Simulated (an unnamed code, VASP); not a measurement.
# NaSrCeSbO6: VASP beside the unnamed code, part 2 of 2

Wanted: the spread between two codes on one cell, functional and k mesh. The cell is taken from a series of runs on this material, whose earlier steps may have relaxed, scaled, displaced or heated it; both programs get it as it stands.

VASP 6.6.1 and the unnamed code.

So far: Starting point; VASP: single point, HSE06.

## (3) the unnamed code: single point, HSE06

Level of this step: the unnamed code beside VASP: Kohn-Sham DFT, plane waves, HSE06 (unnamed code).

The unnamed code runs on its PAW soft_1 files.

The same cell, functional and mesh now go to the unnamed code, which takes its cutoff from its data sets.

Contents of input.yaml:

```yaml
crystal:
  lattice:
    - [0.0, 4.20998119, 4.20998119]
    - [4.20998119, 0.0, 4.20998119]
    - [4.20998119, 4.20998119, 0.0]
  atoms:
    - { symbol: Na, position: [0.75, 0.75, 0.75] }
    - { symbol: Sr, position: [0.25, 0.25, 0.25] }
    - { symbol: Ce, position: [0.0, 0.0, 0.0] }
    - { symbol: Sb, position: [0.5, 0.5, 0.5] }
    - { symbol: O, position: [0.73748545, 0.26251455, 0.26251455] }
    - { symbol: O, position: [0.26251455, 0.73748545, 0.73748545] }
    - { symbol: O, position: [0.73748545, 0.73748545, 0.26251455] }
    - { symbol: O, position: [0.26251455, 0.26251455, 0.73748545] }
    - { symbol: O, position: [0.26251455, 0.73748545, 0.26251455] }
    - { symbol: O, position: [0.73748545, 0.26251455, 0.73748545] }
kpoints:
  mp_grid: { grid: [4, 4, 4] }
  band_path:
    path:
      - [0.0, 0.0, 0.0]
      - [-0.5, -0.5, 0.0]
      - [-0.375, -0.375, 0.25]
      - [-0.375, 0.0, 0.375]
      - [0.0, 0.0, 0.5]
      - [-0.5, -0.25, 0.25]
    npoints: 1
hamiltonian:
  xc: hse06
  pseudopotentials: { kind: paw, paw: { folder: soft_1 } }
scf:
  occupations: { method: fixed }
  n_extra_bands: 7
output:
  eigenvalues: true
```

Command:

```console
dft run input.yaml --threads 2 --pin off --max-ram 92160MiB --backend cuda --events-out ev --progress --plain --runs-dir out --devices 1 --max-vram 13GiB
```

Numbers of over 12 decimals in the logs are rounded to 6 here.

Log:

```text
scf.n_extra_bands = 7 over 41 filled bands (N_el = 82.0): the run solves 48 bands
GPUs: using 1 of 1 available (devices: 1).
Engine: dft, x86_64-unknown-linux-gnu
Pseudopotentials: kind: paw
Pseudopotential: Na, paw, valence charge 9, recommended cutoff 420 eV (normal), soft_1/Na.paw
Pseudopotential: Sr, paw, valence charge 10, recommended cutoff 420 eV (normal), soft_1/Sr.paw
Pseudopotential: Ce, paw, valence charge 12, recommended cutoff 420 eV (normal), soft_1/Ce.paw
Pseudopotential: Sb, paw, valence charge 15, recommended cutoff 420 eV (normal), soft_1/Sb.paw
Pseudopotential: O, paw, valence charge 6, recommended cutoff 420 eV (normal), soft_1/O.paw
Functional definition: HSE06
  parameter a = 0.25
  parameter omega = 0.11/bohr
  exchange = pbe_x - a*pbe_x_sr(omega) + a*exact_x_sr(omega)
  correlation = pbe_c
davidson cushion auto → on  (no smearing: the cushion is to keep the highest requested band from converging to the state above it; pin scf.eigensolver.cushion to override)
device memory: the entry about to start is reckoned to put 1.9 GiB on a device that reports 46.1 GiB free (of which the cap on the GPU budget leaves the run 13.0 GiB)
GPU FFT provider: cuFFT
GPU libraries: cuBLAS 13.8.2, cuFFT 12.4.0, cuSOLVER 12.3.4
Crystal: 10 atoms, lattice volume = 149.235 Å³
Basis set: ecut = 420 eV, 2891 PW (Γ)
Bands: 48, of which v1, the nominal top of the filled ones, is band 41 counted from 1 (40 counted from 0)
Symmetry: 24 space group operations
Space group: F-43m (ITA 216), of the structure as read, at distance tolerance 5.3e-5 Å
k-points: 8 of 64 (time reversal used)
Non-local potential: Na, projectors of the file, l = 0: 3, l = 1: 2, l = 2: 1
Non-local potential: Sr, projectors of the file, l = 0: 3, l = 1: 2, l = 2: 2
Non-local potential: Ce, projectors of the file, l = 0: 3, l = 1: 2, l = 2: 2, l = 3: 3
Non-local potential: Sb, projectors of the file, l = 0: 2, l = 1: 2, l = 2: 2, l = 3: 1
Non-local potential: O, projectors of the file, l = 0: 2, l = 1: 2, l = 2: 1
PAW form: soft (Blöchl's): semilocal exchange-correlation on the pseudo side does not see the compensation charge
PAW frozen core: Na, regenerated for the run's functional, and the local potential with it (the file was generated under x = pbe(κ = 0.804, μ = 0.219515), c = pbe(β = 0.066725))
PAW frozen core: Sr, regenerated for the run's functional, and the local potential with it (the file was generated under x = pbe(κ = 0.804, μ = 0.219515), c = pbe(β = 0.066725))
PAW frozen core: Ce, regenerated for the run's functional, and the local potential with it (the file was generated under x = pbe(κ = 0.804, μ = 0.219515), c = pbe(β = 0.066725))
PAW frozen core: Sb, regenerated for the run's functional, and the local potential with it (the file was generated under x = pbe(κ = 0.804, μ = 0.219515), c = pbe(β = 0.066725))
PAW frozen core: O, regenerated for the run's functional, and the local potential with it (the file was generated under x = pbe(κ = 0.804, μ = 0.219515), c = pbe(β = 0.066725))
PAW one-centre angular grid: Na, 110 points (default); XC on 96 Gauss nodes
PAW one-centre angular grid: Sr, 110 points (default); XC on 64 Gauss nodes
PAW one-centre angular grid: Ce, 590 points (default); XC on 64 Gauss nodes
PAW one-centre angular grid: Sb, 590 points (default); XC on 64 Gauss nodes
PAW one-centre angular grid: O, 110 points (default); XC on 96 Gauss nodes
Initial density: superposition of atomic densities (chi_scale 0.1, normalization cell, long waves kept (reshape's long-wave potential 0.01 eV rms))
Initial wavefunctions: pseudopotential atomic-orbital guess
GPU buffer pool allocated for 64000 grid points (all kernels)
GPU transforms: local potential and band sums: pruned to the plane-wave sphere, on 40×40×40
Functional: x = pbe(κ = 0.804, μ = 0.219515), c = pbe(β = 0.066725), warm-up for x = pbe(κ = 0.804, μ = 0.219515) + 0.25 (exact − pbe) at short range (hse, ω = 0.207870 Å⁻¹), c = pbe(β = 0.066725); HSE06 as pw.x's `hse` composes it (authors' and Libxc's form: `xc: wpbeh`)
SCF iter   1: F=—  HF=-21509.664138 eV  |F-HF|=—  |Δ(HF+E_count)|=         —  Δρ=1.90e-1  dr2=1.06e2  ethr=1.00e-1  ⟨swp⟩=3.0  Hψ=1163  notcnv=0
preconditioner: auto → none  [insulator: Δε(μ)=0.000 eV  Ē_g=12.070 eV  n_scr=26 (ndim 8)  ℏωp=26.5 eV  f_vac=0.000]
SCF iter   2: F=—  HF=-21563.206804 eV  |F-HF|=—  |Δ(HF+E_count)|=    5.35e1  Δρ=2.31e-1  dr2=1.52e2  ethr=1.00e-1  ⟨swp⟩=7.1  Hψ=1217  notcnv=0  defer=16
SCF iter   3: F=—  HF=-21520.282300 eV  |F-HF|=—  |Δ(HF+E_count)|=    4.29e1  Δρ=1.31e-1  dr2=4.16e1  ethr=1.00e-1  ⟨swp⟩=3.6  Hψ=934  notcnv=0  defer=1
SCF iter   4: F=—  HF=-21506.299241 eV  |F-HF|=—  |Δ(HF+E_count)|=    1.40e1  Δρ=5.72e-2  dr2=8.36e0  ethr=5.08e-2  ⟨swp⟩=6.4  Hψ=1052  notcnv=0  defer=13
SCF iter   5: F=—  HF=-21505.282297 eV  |F-HF|=—  |Δ(HF+E_count)|=    1.02e0  Δρ=4.97e-2  dr2=4.69e0  ethr=1.02e-2  ⟨swp⟩=6.9  Hψ=1023  notcnv=0  defer=6
iter 6 solved again at ethr=2.19e-4 eV; its pass at ethr=5.73e-3 eV (dr2=1.79e-1 eV) is discarded
SCF iter   6: F=—  HF=-21504.333110 eV  |F-HF|=—  |Δ(HF+E_count)|=   9.49e-1  Δρ=9.06e-3  dr2=1.93e-1  ethr=2.19e-4  ⟨swp⟩=3.6  Hψ=2007  notcnv=0
[...]
device memory: the entry about to start is reckoned to put 2.3 GiB on a device that reports 44.8 GiB free (of which the cap on the GPU budget leaves the run 13.0 GiB)
GPU FFT provider: cuFFT
GPU libraries: cuBLAS 13.8.2, cuFFT 12.4.0, cuSOLVER 12.3.4
Initial density: handed on by an earlier stage of this run
Initial wavefunctions: those handed on with the density
GPU buffer pool allocated for 64000 grid points (all kernels)
GPU transforms: local potential and band sums: pruned to the plane-wave sphere, on 40×40×40
Functional: x = pbe(κ = 0.804, μ = 0.219515) + 0.25 (exact − pbe) at short range (hse, ω = 0.207870 Å⁻¹), c = pbe(β = 0.066725); HSE06 as pw.x's `hse` composes it (authors' and Libxc's form: `xc: wpbeh`)
Exchange kernel: α = 0.2500, screened, ω = 0.2079 Å⁻¹, Wigner–Seitz truncation, v(0) = 1046.5984 eV·Å³, q-mesh 4×4×4, nearest image of the exchange supercell L = 23.82 Å, pair-density grid 24×24×24, without the augmentation charges, whose exchange is taken in its separable form by FFT convolution over the k-point mesh (sized by the pseudopotential files, 36×36×36 at the most), smooth part of the exact exchange by density-matrix convolution in up to 5.24 GiB of GPU memory as planned if the GPU has room (build and FFT work areas not counted)
Frozen-core exchange: fock
[...]
preconditioner: auto → none  [insulator: Δε(μ)=5.689 eV  Ē_g=15.652 eV  n_scr=26 (ndim 8)  ℏωp=24.7 eV  f_vac=0.034]
[...]
SCF iter   5: F=—  HF=-21513.229456 eV  |F-HF|=—  |Δ(HF+E_count)|=   7.94e-4  Δρ=2.83e-4  dr2=2.81e-4  ethr=4.06e-6  ⟨swp⟩=4.1  Hψ=1008  notcnv=0
SCF iter   6: F=—  HF=-21513.230801 eV  |F-HF|=—  |Δ(HF+E_count)|=   1.35e-3  Δρ=2.24e-4  dr2=9.72e-5  ethr=1.63e-7  ⟨swp⟩=4.9  Hψ=1357  notcnv=0
SCF iter   7: F=-21513.230753 eV  HF=-21513.230782 eV  |F-HF|=2.90e-5  |Δ(HF+E_count)|=   1.93e-5  Δρ=1.28e-4  dr2=3.40e-5  ethr=1.12e-7  ⟨swp⟩=4.0  Hψ=1044  notcnv=0
SCF 2 stopped early in 7 iterations: F = -21513.230753 eV  dr2 = 3.40e-5
hybrid outer 1: dexx = +7.710e-2 eV, tail = 2.68e-4 eV
GPU FFT provider: cuFFT
GPU libraries: cuBLAS 13.8.2, cuFFT 12.4.0, cuSOLVER 12.3.4
GPU buffer pool allocated for 64000 grid points (all kernels)
GPU transforms: local potential and band sums: pruned to the plane-wave sphere, on 40×40×40
Exchange kernel: α = 0.2500, screened, ω = 0.2079 Å⁻¹, Wigner–Seitz truncation, v(0) = 1046.5984 eV·Å³, q-mesh 4×4×4, nearest image of the exchange supercell L = 23.82 Å, pair-density grid 24×24×24, without the augmentation charges, whose exchange is taken in its separable form by FFT convolution over the k-point mesh (sized by the pseudopotential files, 36×36×36 at the most), smooth part of the exact exchange by density-matrix convolution in up to 5.24 GiB of GPU memory as planned if the GPU has room (build and FFT work areas not counted)
Frozen-core exchange: fock
SCF iter   1: F=—  HF=-21513.229799 eV  |F-HF|=—  |Δ(HF+E_count)|=         —  Δρ=1.15e-4  dr2=3.95e-5  ethr=1.64e-6  ⟨swp⟩=3.0  Hψ=868  notcnv=0
preconditioner: auto → none  [insulator: Δε(μ)=3.906 eV  Ē_g=13.888 eV  n_scr=26 (ndim 8)  ℏωp=24.7 eV  f_vac=0.046]
SCF iter   2: F=—  HF=-21513.229799 eV  |F-HF|=—  |Δ(HF+E_count)|=   9.42e-8  Δρ=8.09e-5  dr2=1.22e-5  ethr=4.46e-8  ⟨swp⟩=4.0  Hψ=1253  notcnv=0
SCF iter   3: F=—  HF=-21513.229797 eV  |F-HF|=—  |Δ(HF+E_count)|=   1.72e-6  Δρ=2.38e-5  dr2=1.93e-6  ethr=1.13e-8  ⟨swp⟩=4.0  Hψ=938  notcnv=0
SCF iter   4: F=—  HF=-21513.229806 eV  |F-HF|=—  |Δ(HF+E_count)|=   8.68e-6  Δρ=3.70e-5  dr2=3.45e-6  ethr=1.15e-9  ⟨swp⟩=4.8  Hψ=1258  notcnv=0
SCF iter   5: F=—  HF=-21513.229805 eV  |F-HF|=—  |Δ(HF+E_count)|=   6.96e-7  Δρ=8.54e-6  dr2=1.81e-7  ethr=1.15e-9  ⟨swp⟩=4.0  Hψ=1032  notcnv=0
iter 6 solved again at ethr=2.04e-12 eV; its pass at ethr=1.64e-10 eV (dr2=1.67e-9 eV) is discarded
SCF iter   6: F=-21513.229805 eV  HF=-21513.229805 eV  |F-HF|=1.20e-9  |Δ(HF+E_count)|=   2.52e-8  Δρ=1.08e-6  dr2=4.08e-8  ethr=2.04e-12  ⟨swp⟩=4.9  Hψ=2252  notcnv=0
eigensolver tolerance schedule: the retry pair's looser diagonalisation over-reported the residual by 0.30 of it (diagonalisation noise at 0.30 of the residual, at the tolerance the schedule requests for it); recorded, not acted on — ethr = c·dr2/N_el stays at c = 1.0e-1
SCF 3 converged in 6 iterations: F = -21513.229805 eV  dr2 = 4.08e-8
hybrid outer 2: dexx = +8.997e-6 eV, tail = 2.00e-7 eV, Δε = 5.33e-3 eV (about 1.62e-4 eV left of the loop's levels)
device memory: the entry about to start is reckoned to put 1.0 GiB on a device that reports 57.9 GiB free (of which the cap on the GPU budget leaves the run 13.0 GiB)
NSCF: frozen V_eff on 6 k-points
hybrid SCF converged: 2 outer / 13 inner (+9 warm-up), last move |dexx| = 9.00e-6 eV, tail = 2.00e-7 eV
Stability not checked: this state was not tested for a lower state beside it, because the functional holds exact exchange (a hybrid, or Hartree-Fock), whose exchange loop this test does not read (fock_operator; see scf.lower_state_search)
Free energy (F): -21513.229805 eV
Frozen-core exchange: fock
Harris-Foulkes:  -21513.229805 eV  (|F-HF|=1.20e-9)
Internal energy: -21513.229805 eV  (E = F + TS)
E sigma→0 (E₀):  -21513.229805 eV
Fermi energy:    6.306964 eV
--- Per-component energies (eV) ---
  E_band       = -668.887713
  E_kinetic    = 1772.346512
  E_local      = -6245.137266  (includes V_loc(G=0)·N_el)
  E_nonlocal   = 1295.699807
  E_hartree    = 2270.071951
  E_xc         = -716.968509
  E_vxc        = -814.687024  (∫ρ·V_xc dr)
  E_exx        = -248.896006  (= α·E_x^exact, valence–valence)
  E_paw        = -14013.977968  (= ΣΔE_a)
  E_vpaw       = -719.463959  (= ΣTr[D̂ρ^β])
  E_aug_tail   = 0.004702  (compensation charges beyond the density's cutoff)
  E_ewald      = -5625.690528
  E_core_change = -0.682500  (= ΣΔE_core)
  E_smearing   = -0.000000  (= −TS)
  E_closure    = -0.000000  (closes the sum)
  Σ components = -21513.229805   (vs F -21513.229805, Δ=-3.64e-12)
--- Band table (eV; the first three rows and the last of 8) ---
  k-point 0: bands = [... 37 lower, 5.1299, 6.3070, 6.3070, 6.3070, 10.2823, 10.4966, 10.4966, 10.4966, ... 3 higher]
  k-point 1: bands = [... 37 lower, 5.2728, 6.0992, 6.0992, 6.1185, 10.2913, 10.4123, 10.4721, 10.4721, ... 3 higher]
  k-point 2: bands = [... 37 lower, 5.5514, 5.7957, 5.8589, 5.8589, 10.2184, 10.3007, 10.4524, 10.4524, ... 3 higher]
  k-point 7: bands = [... 37 lower, 5.1169, 5.1739, 5.8081, 5.9542, 10.3072, 10.4405, 10.4667, 10.4680, ... 3 higher]
```

Elapsed: 41 s, on 1 × NVIDIA H100 80GB HBM3 (shared by up to 6 runs) with 2 threads of AMD EPYC 7R13 (Zen 3), shared host; peak memory 1.4 GiB.

The column dr2 measures how far the density is from self-consistency, as an energy; F and HF (Harris–Foulkes) agree once it is small.

## (4) Comparison

Known differences besides the potentials themselves: exact exchange at q = 0 is treated differently, which shows on coarse meshes; VASP keeps PBE cores, the unnamed code makes them for the functional; fixed occupations in the unnamed code, narrow Gaussian smearing in VASP; the data sets hold 82 valence electrons in the unnamed code (on its PAW soft_1 files) and 70 in VASP; the cutoff is 420 eV in the unnamed code and 520 eV in VASP; VASP takes a coarser grid for exact exchange (PRECFOCK = Fast). Total energies have different zeros and are not compared.

Compared:

| quantity | unnamed code | VASP | difference |
| --- | --- | --- | --- |
| gap on the k mesh (eV) | 3.911 | 3.851 | +0.060 |

A gap on the mesh is an upper bound, since the band edges may lie between its points.

## (5) Outcome

```yaml
difference_in_gap_on_the_k_mesh_single_point_hse06: 0.060 eV
```

In words: The difference in gap on the k mesh is 0.060 eV (single point, HSE06), within the 0.08 eV picked in this series as the mark of a large difference. The data sets hold unlike numbers of valence electrons (82 in the unnamed code and 70 in VASP), so part of the differences may come from the potentials. Such differences can come from data sets, numerical settings and the points named under the comparisons, not from the functional's error against experiment.

[Lines on the potential files, build, host, timing and source positions are cut from VASP's logs without a mark.]

[Logs are printed without paths, hosts, clocks, repeated set-up lines and the standing remarks that a program may print on its own settings, such as how far it seeks lower states.]

[Hosts, paths, dates, database ids (printed as entryN), source tags and the programs' standing remarks are cut or masked in the printed files.]

[VASP runs that did not converge can be left out without a line of their own.]
